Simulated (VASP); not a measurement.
# Gap, carriers and strain in Ca2Ge, part 6 of 9

Wanted: where the band edges of Ca2Ge lie, how heavy the carriers are and how strain moves the gap. The start is a computed cell from the Materials Project.

VASP 6.6.1, plane waves and PAW; the level of theory is named at each step.

So far, least gap on mesh and path (eV): step 3 (bands on a dense mesh, LDA) 0.545; step 5 (bands with spin-orbit coupling, LDA, spin-orbit coupling) 0.512; step 8 (bands on the mesh of the strain series, LDA) 0.545.

### 9. Strained cell, atoms relaxed, strain hydrostatic -0.5 %

Level of this step: LDA; plane waves and PAW (Ca_sv, Ge_d) (VASP).

Strain can move atoms inside the cell where symmetry leaves them free, so a relaxation comes before the gap is read.

Input file INCAR:

```
SYSTEM = Ca2Ge
PREC = Accurate
ENCUT = 410
EDIFF = 1E-06
NELM = 100
ISMEAR = 0
SIGMA = 0.02
LREAL = .FALSE.
ALGO = Normal
GGA = CA
NBANDS = 23
LORBIT = 11
LWAVE = .FALSE.
LCHARG = .FALSE.
KPAR = 4
IBRION = 2
NSW = 30
ISIF = 2
EDIFFG = -0.003
```

Input file POSCAR:

```
Ca2Ge
1.0
    0.0000000000      3.5757364750      3.5757364750
    3.5757364750      0.0000000000      3.5757364750
    3.5757364750      3.5757364750      0.0000000000
Ca Ge
2 1
Direct
    0.7500000000      0.7500000000      0.7500000000
    0.2500000000      0.2500000000      0.2500000000
    0.0000000000      0.0000000000      0.0000000000
```

Input file KPOINTS:

```
Automatic mesh
0
Gamma
8 8 8
0 0 0
```

PAW data sets: Ca_sv and Ge_d (LDA family, release 64).

Run with:

```console
mpirun -np 4 vasp_std
```

Output:

```text
[... set-up lines as in an earlier step ...]
 entering main loop
       N       E                     dE             d eps       ncg     rms          rms(c)
DAV:   1     0.295066781967E+03    0.29507E+03   -0.15388E+04  1468   0.202E+03
DAV:   2     0.216091409396E+02   -0.27346E+03   -0.26728E+03  1397   0.580E+02
DAV:   3    -0.808779788814E+01   -0.29697E+02   -0.29542E+02  1682   0.138E+02
DAV:   4    -0.121896776652E+02   -0.41019E+01   -0.40894E+01  2598   0.380E+01
DAV:   5    -0.122668650859E+02   -0.77187E-01   -0.77172E-01  1690   0.509E+00    0.564E+00
DAV:   6    -0.116650134937E+02    0.60185E+00   -0.12438E+00  1834   0.499E+00    0.297E+00
DAV:   7    -0.115531802273E+02    0.11183E+00   -0.42236E-01  1915   0.353E+00    0.780E-01
DAV:   8    -0.115486306653E+02    0.45496E-02   -0.58088E-02  1761   0.287E+00    0.146E-01
DAV:   9    -0.115483106574E+02    0.32001E-03   -0.10762E-02  1810   0.109E+00    0.119E-01
DAV:  10    -0.115481969111E+02    0.11375E-03   -0.25461E-03  1867   0.295E-01    0.299E-02
DAV:  11    -0.115481686646E+02    0.28247E-04   -0.15894E-04  1810   0.678E-02    0.105E-02
DAV:  12    -0.115481636924E+02    0.49722E-05   -0.38222E-05  1531   0.269E-02    0.295E-03
DAV:  13    -0.115481637818E+02   -0.89443E-07   -0.41434E-06  1775   0.200E-02
   1 F= -.11548164E+02 E0= -.11548164E+02  d E =-.115482E+02
 curvature:   0.00 expect dE= 0.000E+00 dE for cont linesearch  0.000E+00
 trial: gam= 0.00000 g(F)=  0.341E-48 g(S)=  0.000E+00 ort = 0.000E+00 (trialstep = 0.100E+01)
 search vector abs. value=  0.100E-09
 reached required accuracy - stopping structural energy minimisation
```

Run time: 28 s. Hardware: 4 MPI ranks of AMD EPYC 7R43, shared host; peak memory 0.64 GiB.

Parts of OUTCAR (step 9):

```text
   ENCUT  =  410.0 eV  30.13 Ry    5.49 a.u.   8.35  8.35  8.35*2*pi/ulx,y,z

   NELECT =      34.0000    total number of electrons

 E-fermi :   2.2625

 k-point     1 :       0.0000    0.0000    0.0000
  band No.  band energies     occupation
    ...
     13     -19.3320      2.00000
     14      -5.2556      2.00000
     15       1.6541      2.00000
     16       1.6541      2.00000
     17       1.6541      2.00000
     18       3.3133      0.00000
     19       3.8842      0.00000
     20       3.8842      0.00000
     21       7.0873      0.00000
     22       7.0873      0.00000
    ...

  Total       -1.2295267     -1.2295267     -1.2295267      0.0000000      0.0000000     -0.0000000
  in kB      -21.5437870    -21.5437870    -21.5437870      0.0000000      0.0000000     -0.0000000
  external PRESSURE =     -21.5437870 kB  Pullay stress =       0.0000000 kB

 POSITION                                       TOTAL-FORCE (eV/Angst)
 -----------------------------------------------------------------------------------
      5.36360      5.36360      5.36360        -0.000000     -0.000000      0.000000
      1.78787      1.78787      1.78787         0.000000      0.000000     -0.000000
      0.00000      0.00000      0.00000        -0.000000      0.000000      0.000000
 -----------------------------------------------------------------------------------
    total drift:                                0.000000      0.000000      0.000000

  FREE ENERGIE OF THE ION-ELECTRON SYSTEM (eV)
  ---------------------------------------------------
  free  energy   TOTEN  =       -11.5481637818 eV

  energy  without entropy=      -11.5481637818  energy(sigma->0) =      -11.54816378

[... 6 parts as in an earlier step ...]

[... 11 further parts left out ...]
```

The forces vanish from the start, and no atom moves.

This step gave:

| Property | Result |
| --- | --- |
| bands | 23 |
| free energy (TOTEN) | -11.55 eV |
| Fermi energy | 2.263 eV |
| pressure | -2.154 GPa |
| valence top at k | 0.5, 0.5, 0 |
| least direct gap at k | 0.5, 0.5, 0 |
| gap on the k-mesh | 0.5258 eV |
| least direct gap on the k-mesh | 0.5258 eV |

### 10. Bands of the strained cell, strain hydrostatic -0.5 %

The gap is read at the strained, relaxed geometry.

Edit INCAR of step 9 so:

```diff
@@ -10,3 +10,3 @@
 GGA = CA
-NBANDS = 23
+NBANDS = 30
 LORBIT = 11
@@ -15,5 +15,2 @@
 KPAR = 4
-IBRION = 2
-NSW = 30
 ISIF = 2
-EDIFFG = -0.003
```

POSCAR is that of step 9.

KPOINTS is that of step 9.

Input file KPOINTS_OPT:

```
Line mode
16
Line-mode
Reciprocal
  0.00000000   0.00000000   0.00000000 GAMMA
  0.50000000   0.00000000   0.50000000 X

  0.50000000   0.00000000   0.50000000 X
  0.50000000   0.25000000   0.75000000 W

  0.50000000   0.25000000   0.75000000 W
  0.37500000   0.37500000   0.75000000 K

  0.37500000   0.37500000   0.75000000 K
  0.00000000   0.00000000   0.00000000 GAMMA

  0.00000000   0.00000000   0.00000000 GAMMA
  0.50000000   0.50000000   0.50000000 L

  0.50000000   0.50000000   0.50000000 L
  0.62500000   0.25000000   0.62500000 U

  0.62500000   0.25000000   0.62500000 U
  0.50000000   0.25000000   0.75000000 W

  0.50000000   0.25000000   0.75000000 W
  0.50000000   0.50000000   0.50000000 L

  0.50000000   0.50000000   0.50000000 L
  0.37500000   0.37500000   0.75000000 K

  0.62500000   0.25000000   0.62500000 U
  0.50000000   0.00000000   0.50000000 X
```

Run with:

```console
mpirun -np 4 vasp_std
```

Output:

```text
[... set-up lines as in an earlier step ...]
 entering main loop
       N       E                     dE             d eps       ncg     rms          rms(c)
DAV:   1     0.314521754510E+03    0.31452E+03   -0.14408E+04  2050   0.156E+03
DAV:   2     0.282565144903E+02   -0.28627E+03   -0.27516E+03  1792   0.541E+02
DAV:   3    -0.747236219683E+01   -0.35729E+02   -0.35350E+02  2132   0.117E+02
DAV:   4    -0.122016397607E+02   -0.47293E+01   -0.46915E+01  3362   0.346E+01
DAV:   5    -0.122683350949E+02   -0.66695E-01   -0.66688E-01  2038   0.381E+00    0.558E+00
DAV:   6    -0.116675173065E+02    0.60082E+00   -0.55315E-01  2352   0.377E+00    0.288E+00
DAV:   7    -0.115541527389E+02    0.11336E+00   -0.26639E-01  2044   0.267E+00    0.851E-01
DAV:   8    -0.115488928132E+02    0.52599E-02   -0.45948E-02  2422   0.250E+00    0.160E-01
DAV:   9    -0.115481910356E+02    0.70178E-03   -0.46837E-03  2454   0.810E-01    0.998E-02
DAV:  10    -0.115482025423E+02   -0.11507E-04   -0.52199E-04  2098   0.166E-01    0.269E-02
DAV:  11    -0.115481702954E+02    0.32247E-04   -0.60000E-05  2124   0.473E-02    0.133E-02
DAV:  12    -0.115481636766E+02    0.66188E-05   -0.19329E-05  2178   0.339E-02    0.270E-03
DAV:  13    -0.115481637904E+02   -0.11384E-06   -0.18946E-06  1864   0.760E-03
   1 F= -.11548164E+02 E0= -.11548164E+02  d E =-.579386E-27
 Start KPOINTS_OPT (optional k-point list driver)
k-point batch [1-29\160]
       N       E                     dE             ncg
DAV:   1    -0.787446104013E+04   -0.26648E+05     2064
DAV:   2    -0.160109466642E+05   -0.81365E+04     1810
DAV:   3    -0.170989746596E+05   -0.10880E+04     2676
DAV:   4    -0.171727244160E+05   -0.73750E+02     2788
DAV:   5    -0.171744931416E+05   -0.17687E+01     2442
DAV:   6    -0.171745143754E+05   -0.21234E-01     2452
DAV:   7    -0.171745151787E+05   -0.80330E-03     2462
DAV:   8    -0.171745151987E+05   -0.19928E-04     2330
DAV:   9    -0.171745151990E+05   -0.31610E-06     1488
[...]
k-point batch [146-160\160]
       N       E                     dE             ncg
DAV:   1     0.714571937517E+04   -0.17424E+05     1054
DAV:   2     0.294320620447E+04   -0.42025E+04      912
DAV:   3     0.239863525415E+04   -0.54457E+03     1316
DAV:   4     0.235831811220E+04   -0.40317E+02     1524
DAV:   5     0.235726143600E+04   -0.10567E+01     1186
DAV:   6     0.235725049052E+04   -0.10945E-01     1248
DAV:   7     0.235725014082E+04   -0.34970E-03     1206
DAV:   8     0.235725012938E+04   -0.11444E-04     1292
DAV:   9     0.235725012920E+04   -0.17915E-06      710
```

Elapsed: 2 min, on 4 MPI ranks; peak memory 0.81 GiB; 8 min of CPU time.

Parts of OUTCAR (step 10):

```text
   NELECT =      34.0000    total number of electrons

 E-fermi :   2.2295

 k-point     1 :       0.0000    0.0000    0.0000
  band No.  band energies     occupation
    ...
     13     -19.3320      2.00000
     14      -5.2557      2.00000
     15       1.6540      2.00000
     16       1.6540      2.00000
     17       1.6540      2.00000
     18       3.3133      0.00000
     19       3.8843      0.00000
     20       3.8843      0.00000
     21       7.0873      0.00000
     22       7.0873      0.00000
    ...

  Total       -1.2251330     -1.2251330     -1.2251330      0.0000000      0.0000000      0.0000000
  in kB      -21.4667996    -21.4667996    -21.4667996      0.0000000      0.0000000      0.0000000
  external PRESSURE =     -21.4667996 kB  Pullay stress =       0.0000000 kB

 POSITION                                       TOTAL-FORCE (eV/Angst)
 -----------------------------------------------------------------------------------
      5.36360      5.36360      5.36360        -0.000000     -0.000000     -0.000000
      1.78787      1.78787      1.78787         0.000000      0.000000      0.000000
      0.00000      0.00000      0.00000        -0.000000     -0.000000     -0.000000
 -----------------------------------------------------------------------------------
    total drift:                                0.000000      0.000000      0.000000

  FREE ENERGIE OF THE ION-ELECTRON SYSTEM (eV)
  ---------------------------------------------------
  free  energy   TOTEN  =       -11.5481637904 eV

  energy  without entropy=      -11.5481637904  energy(sigma->0) =      -11.54816379

[... 9 parts as in an earlier step ...]

[... 8 further parts left out ...]
```

Numbers from this step:

| Quantity | Value |
| --- | --- |
| bands | 30 |
| Fermi energy | 2.229 eV |
| pressure | -2.147 GPa |
| least gap on mesh and path | 0.5258 eV |
| least direct gap on mesh and path | 0.5258 eV |
| valence top at k | 0.5, 0, 0.5 |
| least direct gap at k | 0.5, 0, 0.5 |

Electronic bands along the path, in eV, zero at the valence-band top; v1 is the highest filled band, c1 the lowest empty one:

| point | v4 | v3 | v2 | v1 | c1 | c2 | c3 | c4 |
| --- | --- | --- | --- | --- | --- | --- | --- | --- |
| Γ | -7.34 | -0.43 | -0.43 | -0.43 | 1.23 | 1.80 | 1.80 | 5.00 |
| 0.47 of the way | -7.02 | -1.50 | -0.23 | -0.23 | 1.55 | 2.06 | 3.03 | 3.33 |
| X | -6.60 | -2.01 | 0.00 | 0.00 | 0.53 | 1.66 | 2.45 | 3.84 |
| 0.47 of the way | -6.60 | -1.84 | -0.44 | -0.18 | 0.81 | 2.03 | 2.52 | 3.65 |
| W | -6.60 | -1.25 | -1.25 | -0.31 | 1.10 | 2.53 | 2.53 | 3.39 |
| 0.53 of the way | -6.61 | -1.54 | -0.98 | -0.17 | 1.04 | 2.39 | 2.62 | 3.32 |
| K | -6.61 | -1.62 | -0.93 | -0.01 | 0.95 | 2.33 | 2.65 | 3.28 |
| 0.53 of the way | -7.00 | -1.48 | -0.41 | -0.22 | 1.91 | 2.05 | 3.21 | 3.65 |
| Γ | -7.34 | -0.43 | -0.43 | -0.43 | 1.23 | 1.80 | 1.80 | 5.00 |
| 0.53 of the way | -7.04 | -1.50 | -0.24 | -0.24 | 2.02 | 2.02 | 2.81 | 3.72 |
| L | -6.77 | -1.97 | -0.09 | -0.09 | 2.40 | 2.40 | 2.57 | 2.92 |
| 0.53 of the way | -6.70 | -1.73 | -0.71 | -0.05 | 1.53 | 2.59 | 2.75 | 3.19 |
| U | -6.61 | -1.62 | -0.93 | -0.01 | 0.95 | 2.33 | 2.65 | 3.28 |
| 0.47 of the way | -6.61 | -1.54 | -0.98 | -0.17 | 1.04 | 2.39 | 2.62 | 3.32 |
| W | -6.60 | -1.25 | -1.25 | -0.31 | 1.10 | 2.53 | 2.53 | 3.39 |
| 0.47 of the way | -6.68 | -1.65 | -0.82 | -0.10 | 1.43 | 2.55 | 2.83 | 3.04 |
| L | -6.77 | -1.97 | -0.09 | -0.09 | 2.40 | 2.40 | 2.57 | 2.92 |
| 0.47 of the way | -6.71 | -1.78 | -0.60 | -0.06 | 1.65 | 2.55 | 2.80 | 3.23 |
| K | -6.61 | -1.62 | -0.93 | -0.01 | 0.95 | 2.33 | 2.65 | 3.28 |
| jump to U | -6.61 | -1.62 | -0.93 | -0.01 | 0.95 | 2.33 | 2.65 | 3.28 |
| 0.53 of the way | -6.60 | -1.93 | -0.33 | 0.00 | 0.67 | 1.87 | 2.49 | 3.70 |
| X | -6.60 | -2.01 | 0.00 | 0.00 | 0.53 | 1.66 | 2.45 | 3.84 |

Of the projections kept (Ca, Ge), the largest for each band there; the rest of the weight can lie on other orbitals:

| point | v4 | v3 | v2 | v1 | c1 | c2 | c3 | c4 |
| --- | --- | --- | --- | --- | --- | --- | --- | --- |
| Γ | Ge 0.94 | Ge 0.55 | Ge 0.55 | Ge 0.55 | Ge 0.74 | Ca 0.97 | Ca 0.97 | Ca 0.95 |
| X | Ge 0.94 | Ge 0.57 | Ge 0.76 | Ge 0.76 | Ca 0.94 | Ca 0.95 | Ca 1.00 | Ca 1.00 |
| W | Ge 0.94 | Ge 0.61 | Ge 0.61 | Ge 0.74 | Ca 0.74 | Ca 0.94 | Ca 0.94 | Ca 0.97 |
| K | Ge 0.94 | Ge 0.59 | Ge 0.66 | Ge 0.71 | Ca 0.87 | Ca 0.86 | Ca 0.99 | Ca 0.97 |
| Γ | Ge 0.94 | Ge 0.55 | Ge 0.55 | Ge 0.55 | Ge 0.74 | Ca 0.97 | Ca 0.97 | Ca 0.95 |
| L | Ge 0.94 | Ge 0.61 | Ge 0.63 | Ge 0.63 | Ca 0.96 | Ca 0.96 | Ca 0.74 | Ca 0.84 |

Between step 8 and this run (strain hydrostatic -0.5 %) the value for the least gap on mesh and path moves from 0.545 eV to 0.526 eV.

### 11. Strained cell, atoms relaxed, strain hydrostatic 0.5 %

Edit INCAR of step 10 so:

```diff
@@ -10,3 +10,3 @@
 GGA = CA
-NBANDS = 30
+NBANDS = 23
 LORBIT = 11
@@ -15,2 +15,5 @@
 KPAR = 4
+IBRION = 2
+NSW = 30
 ISIF = 2
+EDIFFG = -0.003
```

Input file POSCAR:

```
Ca2Ge
1.0
    0.0000000000      3.6116735250      3.6116735250
    3.6116735250      0.0000000000      3.6116735250
    3.6116735250      3.6116735250      0.0000000000
Ca Ge
2 1
Direct
    0.7500000000      0.7500000000      0.7500000000
    0.2500000000      0.2500000000      0.2500000000
    0.0000000000      0.0000000000      0.0000000000
```

KPOINTS is that of step 10.

Run with:

```console
mpirun -np 4 vasp_std
```

Output:

```text
[... set-up lines as in an earlier step ...]
 entering main loop
       N       E                     dE             d eps       ncg     rms          rms(c)
DAV:   1     0.297981137995E+03    0.29798E+03   -0.15556E+04  1481   0.201E+03
DAV:   2     0.216576876478E+02   -0.27632E+03   -0.26995E+03  1383   0.584E+02
DAV:   3    -0.786439013926E+01   -0.29522E+02   -0.29367E+02  1679   0.139E+02
DAV:   4    -0.121358162223E+02   -0.42714E+01   -0.42593E+01  2623   0.378E+01
[...]
DAV:  11    -0.115049367858E+02    0.22781E-04   -0.16952E-04  1881   0.666E-02    0.110E-02
DAV:  12    -0.115049334111E+02    0.33748E-05   -0.29265E-05  1612   0.249E-02    0.236E-03
DAV:  13    -0.115049333923E+02    0.18736E-07   -0.26561E-06  1523   0.151E-02
   1 F= -.11504933E+02 E0= -.11504933E+02  d E =-.115049E+02
[...]
reached required accuracy - stopping structural energy minimisation
```

Wall time 26 s (4 MPI ranks); peak memory 0.67 GiB; 1.7 min of CPU time.

Parts of OUTCAR (step 11):

```text
  Total       -1.8084793     -1.8084793     -1.8084793      0.0000000      0.0000000      0.0000000
  in kB      -30.7516668    -30.7516668    -30.7516668      0.0000000      0.0000000      0.0000000
  external PRESSURE =     -30.7516668 kB  Pullay stress =       0.0000000 kB

 POSITION                                       TOTAL-FORCE (eV/Angst)
 -----------------------------------------------------------------------------------
      5.41751      5.41751      5.41751         0.000000      0.000000      0.000000
      1.80584      1.80584      1.80584        -0.000000     -0.000000     -0.000000
      0.00000      0.00000      0.00000         0.000000     -0.000000      0.000000
 -----------------------------------------------------------------------------------
    total drift:                                0.000000      0.000000      0.000000

  FREE ENERGIE OF THE ION-ELECTRON SYSTEM (eV)
  ---------------------------------------------------
  free  energy   TOTEN  =       -11.5049333923 eV

  energy  without entropy=      -11.5049333923  energy(sigma->0) =      -11.50493339

[... 2 parts as in an earlier step ...]

[... 2 further parts left out ...]
[key lines of the parts left out:]
E-fermi :   2.1497
```

The forces vanish from the start, and no atom moves.

[end of part 6 of 9]

[Lines on the potential files, build, host, timing and source positions are cut from VASP's logs without a mark.]

[Logs are printed without paths, hosts, clocks, repeated set-up lines and the standing remarks that a program may print on its own settings, such as how far it seeks lower states.]

[Hosts, paths, dates, database ids (printed as entryN), source tags and the programs' standing remarks are cut or masked in the printed files.]

[In band tables of VASP the shares of atoms and orbitals are scaled to a sum of 1 inside the atoms' spheres.]
